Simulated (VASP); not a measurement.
**ZrCu with and without spin-orbit coupling**

Aim: run bands, DOS and a relaxation of ZrCu twice, without and with spin-orbit coupling. All runs use r2SCAN. Left out of this account: 1 further run (self-consistent run: a reference on another mesh). The start is a computed cell from the Materials Project.

Method: r2SCAN; plane waves and PAW (Zr_sv, Cu), in the first sound run; inputs show where later runs differ, in VASP 6.6.1.

Most raw output is cut from this account.

## 1. Set-up

The structure is monoclinic, space group P2_1/m (No. 11). Conventional cell: a = 3.242 Å, b = 4.138 Å, c = 5.510 Å, α = 90.00°, β = 105.91°, γ = 90.00°. Zr has 7 Cu at 2.76 to 2.95 Å nearest. Nearest to Cu lie 2 Cu at 2.53 Å and 7 Zr at 2.76 to 2.95 Å. Farther neighbours are not listed.

Coordinates:

```cif
data_structure
_symmetry_space_group_name_H-M 'P2_1/m'
_symmetry_Int_Tables_number 11
_cell_length_a 3.2422
_cell_length_b 4.1382
_cell_length_c 5.5096
_cell_angle_alpha 90.000
_cell_angle_beta 105.910
_cell_angle_gamma 90.000
_cell_volume 71.09
loop_
_atom_site_label
_atom_site_type_symbol
_atom_site_symmetry_multiplicity
_atom_site_Wyckoff_symbol
_atom_site_fract_x
_atom_site_fract_y
_atom_site_fract_z
_atom_site_occupancy
Zr1 Zr 2 e 0.35260 0.75000 0.19367 1
Cu1 Cu 2 e 0.05922 0.75000 0.63770 1
```

## 2. Bands along the symmetry lines (r2SCAN)

Levels along the symmetry lines show where the bands peak and cross; KPOINTS_OPT computes them in the converged potential. r2SCAN adds the kinetic-energy density, costs more than a GGA and is run with LASPH.

INCAR reads:

```
SYSTEM = ZrCu
PREC = Accurate
ENCUT = 400
EDIFF = 1E-06
NELM = 100
ISMEAR = -1
SIGMA = 0.05
LREAL = .FALSE.
ALGO = Normal
METAGGA = R2SCAN
LASPH = .TRUE.
NBANDS = 37
LORBIT = 11
LWAVE = .FALSE.
LCHARG = .FALSE.
KPAR = 4
```

POSCAR reads:

```
ZrCu
1.0
    3.2421890000      0.0000000000      0.0000000000
    0.0000000000      4.1382160000      0.0000000000
   -1.5103620000      0.0000000000      5.2984990000
Zr Cu
2 2
Direct
    0.3525980000      0.7500000000      0.1936750000
    0.6474020000      0.2500000000      0.8063250000
    0.0592170000      0.7500000000      0.6376970000
    0.9407830000      0.2500000000      0.3623030000
```

KPOINTS reads:

```
Automatic mesh
0
Gamma
8 7 5
0 0 0
```

KPOINTS_OPT reads:

```
Line mode
16
Line-mode
Reciprocal
  0.00000000   0.00000000   0.00000000 GAMMA
  0.00000000   0.00000000   0.50000000 Y

  0.00000000   0.00000000   0.50000000 Y
 -0.45341460   0.00000000   0.71122155 H

 -0.45341460   0.00000000   0.71122155 H
 -0.50000000   0.00000000   0.50000000 C

 -0.50000000   0.00000000   0.50000000 C
 -0.50000000   0.50000000   0.50000000 E

 -0.50000000   0.50000000   0.50000000 E
 -0.54658540   0.50000000   0.28877845 M1

 -0.54658540   0.50000000   0.28877845 M1
 -0.50000000   0.50000000   0.00000000 A

 -0.50000000   0.50000000   0.00000000 A
 -0.50000000   0.00000000   0.00000000 X

 -0.50000000   0.00000000   0.00000000 X
 -0.54658540   0.00000000   0.28877845 H1

 -0.45341460   0.50000000   0.71122155 M
  0.00000000   0.50000000   0.50000000 D

  0.00000000   0.50000000   0.50000000 D
  0.00000000   0.50000000   0.00000000 Z

  0.00000000   0.00000000   0.50000000 Y
  0.00000000   0.50000000   0.50000000 D
```

PAW data sets: Zr_sv and Cu (PBE family, release 64).

The run is started by

```
$ mpirun -np 4 vasp_std
```

Wall time 3.5 min (4 MPI ranks of Intel Xeon Platinum 8259CL at 2.50GHz (Skylake/Cascade Lake), shared host); peak memory 1.3 GiB.

The k-mesh is coarse for a metal. The PAW data sets were made with PBE, which is usual practice but a small mismatch for other functionals. At this level the cell is under a tension of 3.0 GPa, so at these settings it is away from equilibrium.

Numbers from this step:

| Item | Value |
| --- | --- |
| electronic steps | 16 |
| electrons | 46 |
| bands | 37 |
| irreducible k points | 84 |
| symmetry operations | 4 |
| free energy (TOTEN) | -67.6774 eV |
| energy at zero smearing | -67.6622 eV |
| Fermi energy | 8.312 eV |
| pressure | -3.049 GPa |
| metallic | yes |

Electronic bands along the path, in eV, zero at the Fermi level; # counts the bands kept:

```
          point    #12    #13    #14    #15    #16   #17   #18   #19
              Γ  -3.03  -0.96  -0.70  -0.17   0.73  2.28  2.55  2.63
0.47 of the way  -3.03  -1.16  -0.68  -0.13   0.80  1.36  2.32  2.90
              Y  -3.03  -1.30  -0.66  -0.06   0.74  0.79  2.30  2.40
0.47 of the way  -2.94  -0.72  -0.59  -0.34   0.76  1.20  1.55  2.51
              H  -2.02  -1.56  -1.28  -0.12   0.42  0.58  1.64  1.93
0.47 of the way  -2.26  -1.33  -1.24  -0.18   0.39  0.55  1.27  2.51
              C  -2.40  -1.21  -1.21  -0.12   0.36  0.48  1.03  2.92
0.47 of the way  -2.38  -1.52  -1.18  -0.26   0.12  0.37  0.60  2.79
              E  -2.43  -0.91  -0.91  -0.37  -0.37  0.23  0.23  3.27
0.53 of the way  -2.43  -1.09  -1.09  -0.33  -0.33  0.37  0.37  3.24
             M1  -2.43  -1.27  -1.27  -0.31  -0.31  0.50  0.50  3.20
0.53 of the way  -2.43  -1.18  -1.18  -0.38  -0.38  0.40  0.40  3.29
              A  -2.44  -1.06  -1.06  -0.44  -0.44  0.31  0.31  3.32
0.53 of the way  -2.38  -1.57  -1.34  -0.36   0.15  0.29  0.68  2.94
              X  -2.39  -1.32  -1.23   0.05   0.19  0.32  1.07  2.83
0.53 of the way  -2.25  -1.41  -1.26  -0.18   0.37  0.51  1.27  2.57
             H1  -2.02  -1.56  -1.28  -0.12   0.42  0.58  1.64  1.93
      jump to M  -2.43  -1.27  -1.27  -0.31  -0.31  0.50  0.50  3.20
0.47 of the way  -2.85  -1.89  -1.89   0.31   0.31  1.10  1.10  2.66
              D  -3.03  -1.97  -1.97   0.52   0.52  2.20  2.20  2.24
0.47 of the way  -3.03  -1.52  -1.52   0.32   0.32  1.87  1.87  2.32
              Z  -2.97  -0.82  -0.82  -0.06  -0.06  1.55  1.55  2.34
      jump to Y  -3.03  -1.30  -0.66  -0.06   0.74  0.79  2.30  2.40
0.53 of the way  -2.95  -1.75  -1.38  -0.24   1.09  1.33  2.41  2.57
              D  -3.03  -1.97  -1.97   0.52   0.52  2.20  2.20  2.24
```

Of the projections kept (Zr, Cu), the largest for each band there; the rest of the weight can lie on other orbitals:

```
point      #12      #13      #14      #15      #16      #17      #18      #19
    Γ  Cu 0.99  Cu 0.54  Zr 0.63  Zr 0.73  Zr 0.80  Cu 0.57  Zr 0.99  Zr 0.84
    Y  Cu 0.99  Zr 0.62  Zr 0.69  Zr 0.60  Zr 0.98  Zr 0.71  Zr 0.88  Zr 0.86
    H  Cu 0.87  Cu 0.67  Zr 0.73  Zr 0.59  Zr 0.66  Zr 0.69  Zr 0.69  Zr 0.75
    C  Cu 0.91  Zr 0.74  Cu 0.58  Cu 0.62  Zr 0.64  Zr 0.75  Zr 0.68  Zr 0.83
    E  Cu 0.84  Zr 0.64  Zr 0.64  Cu 0.51  Cu 0.51  Zr 0.69  Zr 0.69  Zr 0.92
   M1  Cu 0.83  Zr 0.58  Zr 0.58  Zr 0.74  Zr 0.74  Cu 0.61  Cu 0.61  Zr 0.93
```

Force by atom:

```
atom  x (eV/Å)  y (eV/Å)  z (eV/Å)   size
 Zr1    -0.067     0.000     0.147  0.161
 Zr2     0.067     0.000    -0.147  0.161
 Cu3     0.098     0.000     0.031  0.102
 Cu4    -0.098     0.000    -0.031  0.102
```

There is no gap at this level.

## 3. Bands along the symmetry lines (r2SCAN + SOC)

This step: r2SCAN, spin-orbit coupling; plane waves and PAW (Zr_sv, Cu) (VASP 6.6.1).

Levels along the symmetry lines show where the bands peak and cross; KPOINTS_OPT computes them in the converged potential. Spin-orbit coupling needs spinors and the noncollinear program, where each band holds one electron.

INCAR, as its differences from that of step 2:

```diff
@@ -11,3 +11,8 @@
 LASPH = .TRUE.
-NBANDS = 37
+LNONCOLLINEAR = .TRUE.
+MAGMOM = 0 0 0 0 0 0 0 0 0 0 0 0
+NBANDS = 58
+GGA_COMPAT = .FALSE.
+LSORBIT = .TRUE.
+LMAXMIX = 4
 LORBIT = 11
```

POSCAR is that of step 2.

KPOINTS is that of step 2.

KPOINTS_OPT is that of step 2.

The run is started by

```
$ mpirun -np 4 vasp_ncl
```

Wall time 21 min (4 MPI ranks); peak memory 3 GiB; 85 min of CPU time.

Numbers from this step:

* electronic steps: 18
* bands: 58
* free energy (TOTEN): -67.8248 eV
* energy at zero smearing: -67.8096 eV
* Fermi energy: 8.311 eV
* pressure: -2.990 GPa

On-site spin-orbit energy by atom:

```
atom  on-site spin-orbit energy (eV)
 Zr1                          -0.136
 Zr2                          -0.136
 Cu3                          -0.013
 Cu4                          -0.013
```

The electronic bands at the labelled points (eV, zero at the Fermi level; # counts the bands kept):

```
          point    #29    #30    #31    #32   #33   #34   #35   #36
              Γ  -0.17  -0.17   0.73   0.73  2.28  2.28  2.55  2.55
0.47 of the way  -0.13  -0.13   0.79   0.79  1.36  1.36  2.32  2.32
              Y  -0.06  -0.06   0.73   0.73  0.79  0.79  2.28  2.28
0.47 of the way  -0.34  -0.34   0.76   0.76  1.20  1.20  1.55  1.55
              H  -0.12  -0.12   0.42   0.42  0.58  0.58  1.64  1.64
0.47 of the way  -0.18  -0.18   0.39   0.39  0.55  0.55  1.27  1.27
              C  -0.12  -0.12   0.36   0.36  0.48  0.48  1.03  1.03
0.47 of the way  -0.26  -0.26   0.13   0.13  0.37  0.37  0.60  0.60
              E  -0.37  -0.37  -0.37  -0.37  0.23  0.23  0.23  0.23
0.53 of the way  -0.34  -0.34  -0.33  -0.33  0.35  0.35  0.39  0.39
             M1  -0.32  -0.32  -0.30  -0.30  0.48  0.48  0.53  0.53
0.53 of the way  -0.38  -0.38  -0.37  -0.37  0.38  0.38  0.42  0.42
              A  -0.44  -0.44  -0.44  -0.44  0.31  0.31  0.31  0.31
0.53 of the way  -0.36  -0.36   0.15   0.15  0.29  0.29  0.68  0.68
              X   0.05   0.05   0.19   0.19  0.32  0.32  1.07  1.07
0.53 of the way  -0.18  -0.18   0.37   0.37  0.51  0.51  1.27  1.27
             H1  -0.12  -0.12   0.42   0.42  0.58  0.58  1.64  1.64
      jump to M  -0.32  -0.32  -0.30  -0.30  0.48  0.48  0.53  0.53
0.47 of the way   0.31   0.31   0.31   0.31  1.10  1.10  1.11  1.11
              D   0.52   0.52   0.52   0.52  2.17  2.17  2.17  2.17
0.47 of the way   0.32   0.32   0.32   0.32  1.86  1.86  1.86  1.86
              Z  -0.06  -0.06  -0.06  -0.06  1.55  1.55  1.55  1.55
      jump to Y  -0.06  -0.06   0.73   0.73  0.79  0.79  2.28  2.28
0.53 of the way  -0.24  -0.24   1.09   1.09  1.33  1.33  2.41  2.41
              D   0.52   0.52   0.52   0.52  2.17  2.17  2.17  2.17
```

Of the projections kept (Zr, Cu), the largest for each band there; the rest of the weight can lie on other orbitals:

```
point      #29      #30      #31      #32      #33      #34      #35      #36
    Γ  Zr 0.73  Zr 0.73  Zr 0.80  Zr 0.80  Cu 0.56  Cu 0.56  Zr 0.99  Zr 0.99
    Y  Zr 0.60  Zr 0.60  Zr 0.95  Zr 0.95  Zr 0.74  Zr 0.74  Zr 0.87  Zr 0.87
    H  Zr 0.59  Zr 0.59  Zr 0.66  Zr 0.66  Zr 0.69  Zr 0.69  Zr 0.69  Zr 0.69
    C  Cu 0.62  Cu 0.62  Zr 0.64  Zr 0.64  Zr 0.75  Zr 0.75  Zr 0.68  Zr 0.68
    E  Cu 0.51  Cu 0.51  Cu 0.51  Cu 0.51  Zr 0.69  Zr 0.69  Zr 0.69  Zr 0.69
   M1  Zr 0.74  Zr 0.74  Zr 0.74  Zr 0.74  Cu 0.61  Cu 0.61  Cu 0.61  Cu 0.61
```

Force by atom:

```
atom  x (eV/Å)  y (eV/Å)  z (eV/Å)   size
 Zr1    -0.067     0.000     0.147  0.161
 Zr2     0.067     0.000    -0.147  0.161
 Cu3     0.098     0.000     0.030  0.102
 Cu4    -0.098     0.000    -0.030  0.102
```

There is no gap at this level. Without the coupling there was no gap either. The run took 6.2 times the core time, with 58 spinor bands against 37.

Of the bands kept, 4 cross the Fermi level on this path (spinor bands, one electron each).

## 4. Total and projected DOS (r2SCAN)

This step: r2SCAN; plane waves and PAW (Zr_sv, Cu) (VASP 6.6.1).

Here the states are counted by energy and projected on the atoms.

INCAR reads:

```
SYSTEM = ZrCu
PREC = Accurate
ENCUT = 400
EDIFF = 1E-06
NELM = 100
ISMEAR = -5
SIGMA = 0.05
LREAL = .FALSE.
ALGO = Normal
METAGGA = R2SCAN
LASPH = .TRUE.
NBANDS = 37
LORBIT = 11
LWAVE = .FALSE.
LCHARG = .FALSE.
KPAR = 4
NEDOS = 2001
```

POSCAR is that of step 3.

KPOINTS is that of step 3.

The run is started by

```
$ mpirun -np 4 vasp_std
```

Wall time 2.1 min (4 MPI ranks); peak memory 0.98 GiB.

At this level the cell is under a tension of 3.1 GPa, so at these settings it is away from equilibrium. With tetrahedra the forces and stress of a metal are not exact derivatives of the energy.

This step gave:

```yaml
electronic_steps: 16
bands: 37
free_energy_toten: -67.6608 eV
fermi_energy: 8.296 eV
pressure: -3.102 GPa
dos_at_the_fermi_level: 2.954 states/eV/cell
```

The density of states has structure finer than the step of the table below, so its rows give means over 0.5 eV, whole bins alone (the curve runs from -12.0 to 3.82 eV). Peaks (eV: height): total -4.09: 16.1, -3.53: 16.4, -3.11: 21.8, -0.24: 6.83; Cu d -4.09: 12.3, -3.53: 13.7, -3.11: 19.4; Zr d -0.24: 2.68, 0.74: 2.11, 2.84: 3.04, 3.54: 3.80; Cu p -3.95: 0.22, -1.15: 0.381, -0.24: 0.553, 0.46: 0.377; Cu s -5.07: 0.476, -4.30: 0.328, -2.62: 0.419.

States under -12.0 eV and over 3.8 eV are left out. Density of states against energy, zero at the Fermi level; means over each step; values in states/eV/cell:

```
energy (eV)   total     Cu d     Zr d     Cu p     Cu s     Zr s
       -8.0       0        0        0        0        0        0
       -7.5  0.0391   1.3e-4   5.6e-6   2.7e-4   0.0119  0.00503
       -7.0   0.258  0.00199  0.00123  0.00343   0.0792   0.0302
       -6.5   0.501  0.00891  0.00605   0.0102    0.156   0.0491
       -6.0   0.653   0.0298   0.0176   0.0183    0.199   0.0508
       -5.5   0.979    0.105   0.0492   0.0313    0.279   0.0532
       -5.0    1.58    0.389    0.134   0.0418    0.362   0.0473
       -4.5    3.59     2.00    0.252   0.0594    0.281   0.0834
       -4.0    11.9     9.09    0.497    0.144    0.142    0.145
       -3.5    12.5     10.4    0.375    0.133   0.0674   0.0703
       -3.0    12.5     10.7    0.372    0.128    0.125   0.0581
       -2.5    3.34     1.76    0.370    0.105    0.290   0.0349
       -2.0   0.814    0.246    0.123   0.0606   0.0570   0.0251
       -1.5    2.43    0.415    0.641    0.244   0.0734   0.0725
       -1.0    3.22    0.452    0.993    0.331   0.0620   0.0617
       -0.5    3.23    0.403     1.23    0.262   0.0356   0.0236
        0.0    3.91    0.434     1.60    0.285   0.0285   0.0141
        0.5    4.28    0.470     1.79    0.332   0.0247   0.0155
        1.0    3.23    0.355     1.53    0.224   0.0143   0.0138
        1.5    2.03    0.171     1.14    0.117  0.00524  0.00914
        2.0    1.63    0.120     1.03   0.0655  0.00593  0.00811
        2.5    3.07    0.222     2.03   0.0892   0.0108   0.0150
        3.0    3.73    0.225     2.62   0.0892   0.0131   0.0188
        3.5    3.77    0.172     2.66    0.142  0.00931   0.0298
```

Force by atom:

```
atom  x (eV/Å)  y (eV/Å)  z (eV/Å)   size
 Zr1    -0.067     0.000     0.167  0.180
 Zr2     0.067     0.000    -0.167  0.180
 Cu3     0.098     0.000     0.021  0.101
 Cu4    -0.098     0.000    -0.021  0.101
```

Of the states within 0.3 eV of the Fermi level, the largest shares in the PAW spheres are Zr d 41 %, Cu d 11 % and Cu p 7 %. The rest lies in smaller channels or between the spheres.

## 5. Density of states (r2SCAN + SOC)

This step: r2SCAN, spin-orbit coupling; plane waves and PAW (Zr_sv, Cu) (VASP 6.6.1).

INCAR, as its differences from that of step 4:

```diff
@@ -11,3 +11,8 @@
 LASPH = .TRUE.
-NBANDS = 37
+LNONCOLLINEAR = .TRUE.
+MAGMOM = 0 0 0 0 0 0 0 0 0 0 0 0
+NBANDS = 58
+GGA_COMPAT = .FALSE.
+LSORBIT = .TRUE.
+LMAXMIX = 4
 LORBIT = 11
```

POSCAR is that of step 4.

KPOINTS is that of step 4.

The run is started by

```
$ mpirun -np 4 vasp_ncl
```

Elapsed: 10 min, on 4 MPI ranks; peak memory 2.1 GiB; 41 min of CPU time.

At this level the cell is under a tension of 3.3 GPa, so at these settings it is away from equilibrium.

Numbers from this step:

* electronic steps: 17
* bands: 58
* free energy (TOTEN): -67.8083 eV
* pressure: -3.260 GPa
* DOS at the Fermi level: 2.910 states/eV/cell

On-site spin-orbit energy by atom:

```
atom  on-site spin-orbit energy (eV)
 Zr1                          -0.136
 Zr2                          -0.136
 Cu3                          -0.013
 Cu4                          -0.013
```

[end of part 1 of 2]

[Lines on the potential files, build, host, timing and source positions are cut from VASP's logs without a mark.]

[Logs are printed without paths, hosts, clocks, repeated set-up lines and the standing remarks that a program may print on its own settings, such as how far it seeks lower states.]

[Hosts, paths, dates, database ids (printed as entryN), source tags and the programs' standing remarks are cut or masked in the printed files.]

[A measured line is paired with the nearest computed mode of its activity, which favours agreement.]

[In band tables of VASP the shares of atoms and orbitals are scaled to a sum of 1 inside the atoms' spheres.]
